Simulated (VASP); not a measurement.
# Ba2FeMoO6: magnetic orders, part 2 of 3

Wanted: the lowest of several collinear orders of Ba2FeMoO6. The start is a cell from a database of measured crystal structures.

VASP 6.6.1, plane waves and PAW; the level of theory is named at each step.

Still holding for the runs below: The magnetic state follows from one typed start and may not be the lowest.

So far. Step 2 (Magnetic order, 10 atoms, start order ferro): The largest moment at the end is 4.11 μB, and the moments of the cell sum to 4.00 μB.

## Step 3: Magnetic order, 20 atoms, start order antiferro q=(0,0,1/2)

This step: PBEsol, DFT+U (Fe d 4.5 eV, Mo d 2 eV), spin-polarised, from moments of both signs; plane waves and PAW (Ba_sv, Fe, Mo_sv, O) (VASP 6.6.1).

System of this step: Ba2FeMoO6. Symmetry: Fm-3m, No. 225, cubic system. Conventional cell: a = 8.069 Å, b = 8.069 Å, c = 8.069 Å, α = 90.00°, β = 90.00°, γ = 90.00°. Nearest to Ba lie 12 O at 2.85 Å. Nearest to Fe lie 6 O at 2.07 Å. Nearest to Mo lie 6 O at 1.96 Å. Nearest to O lie 1 Mo at 1.96 Å and 1 Fe at 2.07 Å and 4 Ba at 2.85 Å. Farther neighbours and most contacts between anions are not listed.

The input, INCAR:

```
SYSTEM = Ba2FeMoO6
PREC = Normal
ENCUT = 480
EDIFF = 1E-06
NELM = 150
ISMEAR = -1
SIGMA = 0.05
LREAL = Auto
ALGO = Normal
GGA = PS
NBANDS = 98
ISPIN = 2
MAGMOM = 0 0 0 0 4 -4 2 -2 0 0 0 0 0 0 0 0 0 0 0 0
LDAU = .TRUE.
LDAUTYPE = 2
LDAUL = -1 2 2 -1
LDAUU = 0 4.5 2 0
LDAUJ = 0 0 0 0
LDAUPRINT = 1
LASPH = .TRUE.
LMAXMIX = 4
LORBIT = 11
LWAVE = .FALSE.
LCHARG = .TRUE.
KPAR = 4
AMIX = 0.2
BMIX = 1E-04
AMIX_MAG = 0.8
BMIX_MAG = 1E-04
```

The input, POSCAR:

```
Ba2FeMoO6
1.0
    0.0000000000      4.0345000000      4.0345000000
    4.0345000000      0.0000000000      4.0345000000
    8.0690000000      8.0690000000      0.0000000000
Ba Fe Mo O
4 2 2 12
Direct
    0.2500000000      0.2500000000      0.1250000000
    0.2500000000      0.2500000000      0.6250000000
    0.7500000000      0.7500000000      0.3750000000
    0.7500000000      0.7500000000      0.8750000000
    0.5000000000      0.5000000000      0.2500000000
    0.5000000000      0.5000000000      0.7500000000
    0.0000000000      0.0000000000      0.0000000000
    0.0000000000      0.0000000000      0.5000000000
    0.7568000000      0.2432000000      0.1216000000
    0.7568000000      0.2432000000      0.6216000000
    0.2432000000      0.7568000000      0.1216000000
    0.2432000000      0.7568000000      0.6216000000
    0.2432000000      0.7568000000      0.3784000000
    0.2432000000      0.7568000000      0.8784000000
    0.7568000000      0.2432000000      0.3784000000
    0.7568000000      0.2432000000      0.8784000000
    0.2432000000      0.2432000000      0.3784000000
    0.2432000000      0.2432000000      0.8784000000
    0.7568000000      0.7568000000      0.1216000000
    0.7568000000      0.7568000000      0.6216000000
```

The input, KPOINTS:

```
Automatic mesh
0
Gamma
8 8 4
0 0 0
```

The projector-augmented-wave data sets are Ba_sv, Fe, Mo_sv and O (PBE family, release 64).

Launch:

```
mpirun -np 4 vasp_std
```

Log:

```text
[banner, memory and clock lines left out]
running    4 mpi-ranks, on    1 nodes
 distrk:  each k-point on    1 cores,    4 groups
 distr:  one band on    1 cores,    1 groups

 POSCAR found type information on POSCAR BaFeMoO
 POSCAR found :  4 types and      20 ions
 [... a notice as in an earlier step ...]

 LDA part: xc-table for (Slater+PW92), standard interpolation
|                                                                             |
|           W    W    AA    RRRRR   N    N  II  N    N   GGGG   !!!           |
|           W    W   A  A   R    R  NN   N  II  NN   N  G    G  !!!           |
|           W    W  A    A  R    R  N N  N  II  N N  N  G       !!!           |
|           W WW W  AAAAAA  RRRRR   N  N N  II  N  N N  G  GGG   !            |
|           WW  WW  A    A  R   R   N   NN  II  N   NN  G    G                |
|           W    W  A    A  R    R  N    N  II  N    N   GGGG   !!!           |
|                                                                             |
|     Your reciprocal lattice and k-lattice belong to different lattice       |
|     classes:                                                                |
|                                                                             |
|        The reciprocal lattice is rhombohedral (trigonal),                   |
|        whereas your k-lattice is body-centered cubic.                       |
|                                                                             |
|     Results are often still useful ...                                      |
|                                                                             |

 POSCAR, INCAR and KPOINTS ok, starting setup
 FFT: planning ... GRIDC
 FFT: planning ... GRID_SOFT
 FFT: planning ... GRID
 WAVECAR not read
 entering main loop
       N       E                     dE             d eps       ncg     rms          rms(c)
DAV:   1     0.167272533883E+04    0.16727E+04   -0.74008E+04 13864   0.153E+03
DAV:   2     0.426614491231E+02   -0.16301E+04   -0.15316E+04 14550   0.427E+02
DAV:   3    -0.171696759704E+03   -0.21436E+03   -0.20749E+03 16508   0.166E+02
DAV:   4    -0.183691910712E+03   -0.11995E+02   -0.11810E+02 20640   0.421E+01
DAV:   5    -0.184168166696E+03   -0.47626E+00   -0.47411E+00 21800   0.700E+00    0.787E+01
DAV:   6    -0.153434021731E+03    0.30734E+02   -0.70245E+01 20696   0.428E+01    0.502E+01
DAV:   7    -0.151302420041E+03    0.21316E+01   -0.32485E+01 20592   0.438E+01    0.370E+01
DAV:   8    -0.151219589831E+03    0.82830E-01   -0.12459E+01 20170   0.333E+01    0.246E+01
DAV:   9    -0.150664562889E+03    0.55503E+00   -0.23546E+00 20144   0.277E+01    0.162E+01
DAV:  10    -0.150791779110E+03   -0.12722E+00   -0.10490E+00 18254   0.460E+00    0.726E+00
DAV:  11    -0.150612715976E+03    0.17906E+00   -0.73619E-01 19602   0.829E+00    0.888E-01
DAV:  12    -0.150618048968E+03   -0.53330E-02   -0.66974E-02 19840   0.151E+00    0.697E-01
DAV:  13    -0.150619096938E+03   -0.10480E-02   -0.12453E-02 19466   0.583E-01    0.467E-01
DAV:  14    -0.150620164300E+03   -0.10674E-02   -0.44342E-03 20592   0.491E-01    0.278E-01
DAV:  15    -0.150621808573E+03   -0.16443E-02   -0.28884E-03 20984   0.299E-01    0.233E-01
DAV:  16    -0.150622532962E+03   -0.72439E-03   -0.60006E-04 18032   0.992E-02    0.253E-01
DAV:  17    -0.150618659183E+03    0.38738E-02   -0.14408E-02 20408   0.437E-01    0.269E-01
DAV:  18    -0.150616429704E+03    0.22295E-02   -0.19220E-02 20192   0.320E-01    0.237E-01
DAV:  19    -0.150616282094E+03    0.14761E-03   -0.40532E-03 20010   0.390E-01    0.840E-02
DAV:  20    -0.150616446414E+03   -0.16432E-03   -0.20337E-03 20072   0.137E-01    0.620E-02
DAV:  21    -0.150616423302E+03    0.23112E-04   -0.12124E-03 20464   0.117E-01    0.282E-02
DAV:  22    -0.150616427868E+03   -0.45658E-05   -0.81714E-05 19232   0.536E-02    0.251E-02
DAV:  23    -0.150616430825E+03   -0.29571E-05   -0.61462E-05 18518   0.199E-02    0.221E-02
DAV:  24    -0.150616431064E+03   -0.23911E-06   -0.53970E-06 14480   0.173E-02
   1 F= -.15061643E+03 E0= -.15059296E+03  d E =-.469393E-01  mag=    -0.0000
```

It took 7.3 min on 4 MPI ranks of AMD EPYC 9R45, shared host; peak memory 3.8 GiB; 29 min of CPU time.

Parts of OUTCAR (step 3):

```text
  LATTYP: Found a trigonal (rhomboedric) cell.
 ALAT       =     9.8824663673
 COS(alpha) =     0.8333333333

 Subroutine GETGRP returns: Found 12 space group operations
 (whereof 12 operations were pure point group operations)

The static configuration has the point symmetry D_3d.

 Found     35 irreducible k-points:

   k-points           NKPTS =     35   k-points in BZ     NKDIM =     35   number of bands    NBANDS=     98

   dimension x,y,z NGX =    32 NGY =   32 NGZ =   64
   dimension x,y,z NGXF=    64 NGYF=   64 NGZF=  128

   ENCUT  =  480.0 eV  35.28 Ry    5.94 a.u.  10.19 10.19 20.39*2*pi/ulx,y,z

   NELECT =     156.0000    total number of electrons

atom =   5  type =  2  l = 2

 onsite density matrix

spin component  1

  0.9736  0.0001  0.0001  0.0001  0.0000
  0.0001  0.9736  0.0000 -0.0001 -0.0000
  0.0001  0.0000  1.0342  0.0000 -0.0000
  0.0001 -0.0001  0.0000  0.9736  0.0000
  0.0000 -0.0000 -0.0000  0.0000  1.0342

spin component  2

  0.1961 -0.0036 -0.0021 -0.0036  0.0000
 -0.0036  0.1961 -0.0011  0.0036  0.0019
 -0.0021 -0.0011  0.1735 -0.0011 -0.0000
 -0.0036  0.0036 -0.0011  0.1961 -0.0019
  0.0000  0.0019 -0.0000 -0.0019  0.1735

 occupancies and eigenvectors

  o =  0.1732  v =  0.0000  0.0000  0.0000  0.0000  0.0000  0.0010 -0.0947  0.0092  0.0957  0.9908      0.0000  0.0000  0.0000  0.0000  0.0000  0.0000  0.0000  0.0000  0.0000  0.0000
  o =  0.1732  v =  0.0000  0.0000  0.0000  0.0000  0.0000 -0.1099 -0.0559 -0.9908 -0.0541  0.0092      0.0000  0.0000  0.0000  0.0000  0.0000  0.0000  0.0000  0.0000  0.0000  0.0000
  o =  0.1929  v =  0.0000  0.0000  0.0000  0.0000  0.0000 -0.8084 -0.4314  0.1346 -0.3770 -0.0052      0.0000  0.0000  0.0000  0.0000  0.0000  0.0000  0.0000  0.0000  0.0000  0.0000
  o =  0.1929  v =  0.0000  0.0000  0.0000  0.0000  0.0000 -0.0314  0.6844  0.0052 -0.7158  0.1346      0.0000  0.0000  0.0000  0.0000  0.0000  0.0000  0.0000  0.0000  0.0000  0.0000
  o =  0.2034  v =  0.0000  0.0000  0.0000  0.0000  0.0000 -0.5774  0.5774 -0.0000  0.5774  0.0000      0.0000  0.0000  0.0000  0.0000  0.0000  0.0000  0.0000  0.0000  0.0000  0.0000
  o =  0.9735  v = -0.5774  0.5774 -0.0000  0.5774 -0.0000  0.0000  0.0000  0.0000  0.0000  0.0000      0.0000  0.0000  0.0000  0.0000  0.0000  0.0000  0.0000  0.0000  0.0000  0.0000
  o =  0.9737  v =  0.1798 -0.5998 -0.0003  0.7797 -0.0011  0.0000  0.0000  0.0000  0.0000  0.0000      0.0000  0.0000  0.0000  0.0000  0.0000  0.0000  0.0000  0.0000  0.0000  0.0000
  o =  0.9737  v = -0.7964 -0.5540  0.0011 -0.2425 -0.0003  0.0000  0.0000  0.0000  0.0000  0.0000      0.0000  0.0000  0.0000  0.0000  0.0000  0.0000  0.0000  0.0000  0.0000  0.0000
  o =  1.0342  v = -0.0009 -0.0005 -1.0000 -0.0005  0.0000  0.0000  0.0000  0.0000  0.0000  0.0000      0.0000  0.0000  0.0000  0.0000  0.0000  0.0000  0.0000  0.0000  0.0000  0.0000
  o =  1.0342  v =  0.0000 -0.0008  0.0000  0.0008  1.0000  0.0000  0.0000  0.0000  0.0000  0.0000      0.0000  0.0000  0.0000  0.0000  0.0000  0.0000  0.0000  0.0000  0.0000  0.0000

atom =   6  type =  2  l = 2

 onsite density matrix

spin component  1

  0.1961 -0.0036 -0.0021 -0.0036  0.0000
 -0.0036  0.1961 -0.0011  0.0036  0.0019
 -0.0021 -0.0011  0.1735 -0.0011  0.0000
 -0.0036  0.0036 -0.0011  0.1961 -0.0019
  0.0000  0.0019  0.0000 -0.0019  0.1735

spin component  2

  0.9736  0.0001  0.0001  0.0001  0.0000
  0.0001  0.9736  0.0000 -0.0001 -0.0000
  0.0001  0.0000  1.0342  0.0000  0.0000
  0.0001 -0.0001  0.0000  0.9736  0.0000
  0.0000 -0.0000  0.0000  0.0000  1.0342

 occupancies and eigenvectors

  o =  0.1732  v = -0.1099 -0.0565 -0.9908 -0.0534  0.0159  0.0000  0.0000  0.0000  0.0000  0.0000      0.0000  0.0000  0.0000  0.0000  0.0000  0.0000  0.0000  0.0000  0.0000  0.0000
  o =  0.1732  v =  0.0018 -0.0943  0.0159  0.0961  0.9908  0.0000  0.0000  0.0000  0.0000  0.0000      0.0000  0.0000  0.0000  0.0000  0.0000  0.0000  0.0000  0.0000  0.0000  0.0000
  o =  0.1929  v =  0.0896  0.7411 -0.0149 -0.6516  0.1338  0.0000  0.0000  0.0000  0.0000  0.0000      0.0000  0.0000  0.0000  0.0000  0.0000  0.0000  0.0000  0.0000  0.0000  0.0000
  o =  0.1929  v =  0.8041  0.3245 -0.1338  0.4796 -0.0149  0.0000  0.0000  0.0000  0.0000  0.0000      0.0000  0.0000  0.0000  0.0000  0.0000  0.0000  0.0000  0.0000  0.0000  0.0000
  o =  0.2034  v = -0.5774  0.5774  0.0000  0.5774 -0.0000  0.0000  0.0000  0.0000  0.0000  0.0000      0.0000  0.0000  0.0000  0.0000  0.0000  0.0000  0.0000  0.0000  0.0000  0.0000
  o =  0.9735  v =  0.0000  0.0000  0.0000  0.0000  0.0000  0.5774 -0.5774 -0.0000 -0.5774  0.0000      0.0000  0.0000  0.0000  0.0000  0.0000  0.0000  0.0000  0.0000  0.0000  0.0000
  o =  0.9737  v =  0.0000  0.0000  0.0000  0.0000  0.0000 -0.7064  0.0013  0.0010 -0.7078  0.0006      0.0000  0.0000  0.0000  0.0000  0.0000  0.0000  0.0000  0.0000  0.0000  0.0000
  o =  0.9737  v =  0.0000  0.0000  0.0000  0.0000  0.0000 -0.4094 -0.8165  0.0006  0.4071 -0.0010      0.0000  0.0000  0.0000  0.0000  0.0000  0.0000  0.0000  0.0000  0.0000  0.0000
  o =  1.0342  v =  0.0000  0.0000  0.0000  0.0000  0.0000  0.0000 -0.0008  0.0000  0.0008  1.0000      0.0000  0.0000  0.0000  0.0000  0.0000  0.0000  0.0000  0.0000  0.0000  0.0000
[...]
83       6.2000      0.00000
     84       6.8525      0.00000
     85       6.8697      0.00000
    ...

 k-point     2 :       0.1250    0.0000    0.0000
  band No.  band energies     occupation
    ...
     76       3.2039      1.00000
     77       3.2369      1.00000
     78       5.3479      0.97359
     79       5.3889      0.94195
     80       5.4289      0.87943
     81       6.1131      0.00001
     82       6.2382      0.00000
     83       6.2816      0.00000
     84       6.8174      0.00000
     85       6.8358      0.00000
    ...

 k-point     3 :       0.2500    0.0000    0.0000
  band No.  band energies     occupation
    ...
     74       3.0259      1.00000
     75       3.1144      1.00000
     76       3.1607      1.00000
     77       3.1751      1.00000
     78       5.3819      0.94916
     79       5.6231      0.13050
     80       5.6875      0.03976
     81       6.0618      0.00002
     82       6.4166      0.00000
     83       6.4565      0.00000
    ...

 k-point     4 :       0.3750    0.0000    0.0000
  band No.  band energies     occupation
    ...
     74       2.9355      1.00000
     75       3.0360      1.00000
     76       3.1017      1.00000
     77       3.1601      1.00000
     78       5.3101      0.98743
     79       5.9110      0.00047
     80       5.9735      0.00014
     81       6.1204      0.00001
     82       6.5010      0.00000
     83       6.5262      0.00000
    ...

  Total       -3.2351789     -3.2351789     -3.2351789      0.0129778     -0.0129778     -0.0129778
  in kB      -19.7323922    -19.7323922    -19.7323922      0.0791556     -0.0791556     -0.0791556
  external PRESSURE =     -19.7323922 kB  Pullay stress =       0.0000000 kB

  energy-cutoff  :      480.00
  volume of cell :      262.68
      direct lattice vectors                 reciprocal lattice vectors
     0.000000000  4.034500000  4.034500000    -0.123931094  0.123931094  0.123931094
     4.034500000  0.000000000  4.034500000     0.123931094 -0.123931094  0.123931094
     8.069000000  8.069000000  0.000000000     0.061965547  0.061965547 -0.061965547

 POSITION                                       TOTAL-FORCE (eV/Angst)
 -----------------------------------------------------------------------------------
      2.01725      2.01725      2.01725         0.002372      0.002372     -0.002372
      6.05175      6.05175      2.01725         0.002372      0.002372     -0.002372
      6.05175      6.05175      6.05175        -0.002394     -0.002394      0.002394
     10.08625     10.08625      6.05175        -0.002394     -0.002394      0.002394
      4.03450      4.03450      4.03450         0.000925      0.000925     -0.000925
      8.06900      8.06900      4.03450         0.000925      0.000925     -0.000925
      0.00000      0.00000      0.00000        -0.000817     -0.000817      0.000817
      4.03450      4.03450      0.00000        -0.000817     -0.000817      0.000817
      1.96238      4.03450      4.03450        -0.077208      0.004420     -0.004420
      5.99688      8.06900      4.03450        -0.077208      0.004420     -0.004420
      4.03450      1.96238      4.03450         0.004420     -0.077208     -0.004420
      8.06900      5.99688      4.03450         0.004420     -0.077208     -0.004420
      6.10662      4.03450      4.03450         0.077143     -0.004431      0.004431
     10.14112      8.06900      4.03450         0.077143     -0.004431      0.004431
      4.03450      6.10662      4.03450        -0.004431      0.077143      0.004431
      8.06900     10.14112      4.03450        -0.004431      0.077143      0.004431
      4.03450      4.03450      1.96238        -0.004431     -0.004431     -0.077143
      8.06900      8.06900      1.96238        -0.004431     -0.004431     -0.077143
      4.03450      4.03450      6.10662         0.004420      0.004420      0.077208
      8.06900      8.06900      6.10662         0.004420      0.004420      0.077208
 -----------------------------------------------------------------------------------
    total drift:                                0.000239      0.000239     -0.000239

  FREE ENERGIE OF THE ION-ELECTRON SYSTEM (eV)
  ---------------------------------------------------
  free  energy   TOTEN  =      -150.6164310639 eV

  energy  without entropy=     -150.5694917354  energy(sigma->0) =     -150.59296140

 total charge
# of ion       s       p       d       tot
------------------------------------------
    1        2.000   5.626   0.319   7.945
    2        2.000   5.626   0.319   7.945
    3        2.000   5.626   0.319   7.945
    4        2.000   5.626   0.319   7.945
    5        0.331   0.461   5.901   6.693
    6        0.331   0.461   5.901   6.693
    7        2.372   6.350   3.550  12.272
    8        2.372   6.350   3.550  12.272
    9        1.563   3.443   0.000   5.005
   10        1.563   3.443   0.000   5.005
   11        1.563   3.443   0.000   5.005
   12        1.563   3.443   0.000   5.005
   13        1.563   3.443   0.000   5.005
   14        1.563   3.443   0.000   5.005
   15        1.563   3.443   0.000   5.005
   16        1.563   3.443   0.000   5.005
   17        1.563   3.443   0.000   5.005
   18        1.563   3.443   0.000   5.005
   19        1.563   3.443   0.000   5.005
   20        1.563   3.443   0.000   5.005
--------------------------------------------------
tot         32.160  77.438  20.177 129.775

 magnetization (x)
# of ion       s       p       d       tot
------------------------------------------
    1       -0.000  -0.000  -0.001  -0.002
    2        0.000   0.000   0.001   0.002
    3       -0.000  -0.000  -0.002  -0.002
    4        0.000   0.000   0.002   0.002
    5        0.015   0.017   4.048   4.080
    6       -0.015  -0.017  -4.048  -4.080
    7        0.000   0.000   0.002   0.002
    8       -0.000  -0.000  -0.002  -0.002
    9        0.005   0.061   0.000   0.066
   10       -0.005  -0.061   0.000  -0.066
   11        0.005   0.061   0.000   0.066
   12       -0.005  -0.061   0.000  -0.066
   13        0.005   0.062   0.000   0.066
   14       -0.005  -0.062   0.000  -0.066
   15        0.005   0.062   0.000   0.066
   16       -0.005  -0.062   0.000  -0.066
   17        0.005   0.062   0.000   0.066
   18       -0.005  -0.062   0.000  -0.066
   19        0.005   0.061   0.000   0.066
   20       -0.005  -0.061   0.000  -0.066
--------------------------------------------------
tot          0.000   0.000   0.000   0.000

[... 6 further parts left out ...]
[key lines of the parts left out:]
E-fermi :   5.5282
```

This step gave:

| Property | Result |
| --- | --- |
| electronic cycles | 24 |
| electrons | 156 |
| free energy (TOTEN) | -150.6164 eV |
| energy at zero smearing | -150.5930 eV |
| Fermi energy | 5.528 eV |

Spin moment in the PAW sphere by atom:

| atom | spin moment in the PAW sphere (μB) |
| --- | --- |
| Ba1 | 0.00 |
| Ba2 | 0.00 |
| Ba3 | 0.00 |
| Ba4 | 0.00 |
| Fe5 | 4.08 |
| Fe6 | -4.08 |
| Mo7 | 0.00 |
| Mo8 | 0.00 |
| O9 | 0.07 |
| O10 | -0.07 |
| O11 | 0.07 |
| O12 | -0.07 |
| O13 | 0.07 |
| O14 | -0.07 |
| O15 | 0.07 |
| O16 | -0.07 |
| O17 | 0.07 |
| O18 | -0.07 |
| O19 | 0.07 |
| O20 | -0.07 |

Force by atom:

| atom | x (eV/Å) | y (eV/Å) | z (eV/Å) | size |
| --- | --- | --- | --- | --- |
| Ba1 | 0.0024 | 0.0024 | -0.0024 | 0.0041 |
| Ba2 | 0.0024 | 0.0024 | -0.0024 | 0.0041 |
| Ba3 | -0.0024 | -0.0024 | 0.0024 | 0.0041 |
| Ba4 | -0.0024 | -0.0024 | 0.0024 | 0.0041 |
| Fe5 | 0.0009 | 0.0009 | -0.0009 | 0.0016 |
| Fe6 | 0.0009 | 0.0009 | -0.0009 | 0.0016 |
| Mo7 | -0.0008 | -0.0008 | 0.0008 | 0.0014 |
| Mo8 | -0.0008 | -0.0008 | 0.0008 | 0.0014 |
| O9 | -0.0772 | 0.0044 | -0.0044 | 0.0775 |
| O10 | -0.0772 | 0.0044 | -0.0044 | 0.0775 |
| O11 | 0.0044 | -0.0772 | -0.0044 | 0.0775 |
| O12 | 0.0044 | -0.0772 | -0.0044 | 0.0775 |
| O13 | 0.0771 | -0.0044 | 0.0044 | 0.0774 |
| O14 | 0.0771 | -0.0044 | 0.0044 | 0.0774 |
| O15 | -0.0044 | 0.0771 | 0.0044 | 0.0774 |
| O16 | -0.0044 | 0.0771 | 0.0044 | 0.0774 |
| O17 | -0.0044 | -0.0044 | -0.0771 | 0.0774 |
| O18 | -0.0044 | -0.0044 | -0.0771 | 0.0774 |
| O19 | 0.0044 | 0.0044 | 0.0772 | 0.0775 |
| O20 | 0.0044 | 0.0044 | 0.0772 | 0.0775 |

Spin density in the ac plane at fractional y = 0.243, with atoms of Ba and O within 0.2 Å of it.

Ten even steps from '_' (-0.12 e/Å³) to '@' (0.12 e/Å³), each cell a mean:
```
==========++++++============++++
======----==++++++====--======++
++====::__::==++++++==__..--====
++====--..::==========--..::====
==++==============--============
==++++======++++========++++++==
++==++++==++++++++++====++++++++
++====++====++++++====----==++++
++++++++++++++++====--____::====
==++++++====++++======--::::====
==++++++++++++++++==============
==++++++++====++++++++==========
++++++++++======++++++++++++====
++++++****++======++++**++++++==
==++++##@@##++======++@@%%**++++
==++++**%%##++++++++++**%%##++++
++==++++++++++++++**++++++++++++
++====++++++====++++++++======++
==++====++==========++++========
==++++==++++======++++****++====
================++++**@@@@##++++
++======++++====++++++**####++++
++================++++++++++++++
++========++++========++++++++++
```
Columns run along a (5.7 Å), rows up along c (11.4 Å). Atoms in or near the plane, at fractional coordinates: Ba at (0.25, 0.12), Ba at (0.25, 0.62), O at (0.76, 0.12), O at (0.76, 0.62), O at (0.76, 0.38), O at (0.76, 0.88), O at (0.24, 0.38), O at (0.24, 0.88).

(Continued in part 3 of 3.)

[Lines on the potential files, build, host, timing and source positions are cut from VASP's logs without a mark.]

[Logs are printed without paths, hosts, clocks, repeated set-up lines and the standing remarks that a program may print on its own settings, such as how far it seeks lower states.]

[Hosts, paths, dates, database ids (printed as entryN), source tags and the programs' standing remarks are cut or masked in the printed files.]

[Runs that stopped without an error message from VASP are left out.]

[In band tables of VASP the shares of atoms and orbitals are scaled to a sum of 1 inside the atoms' spheres.]
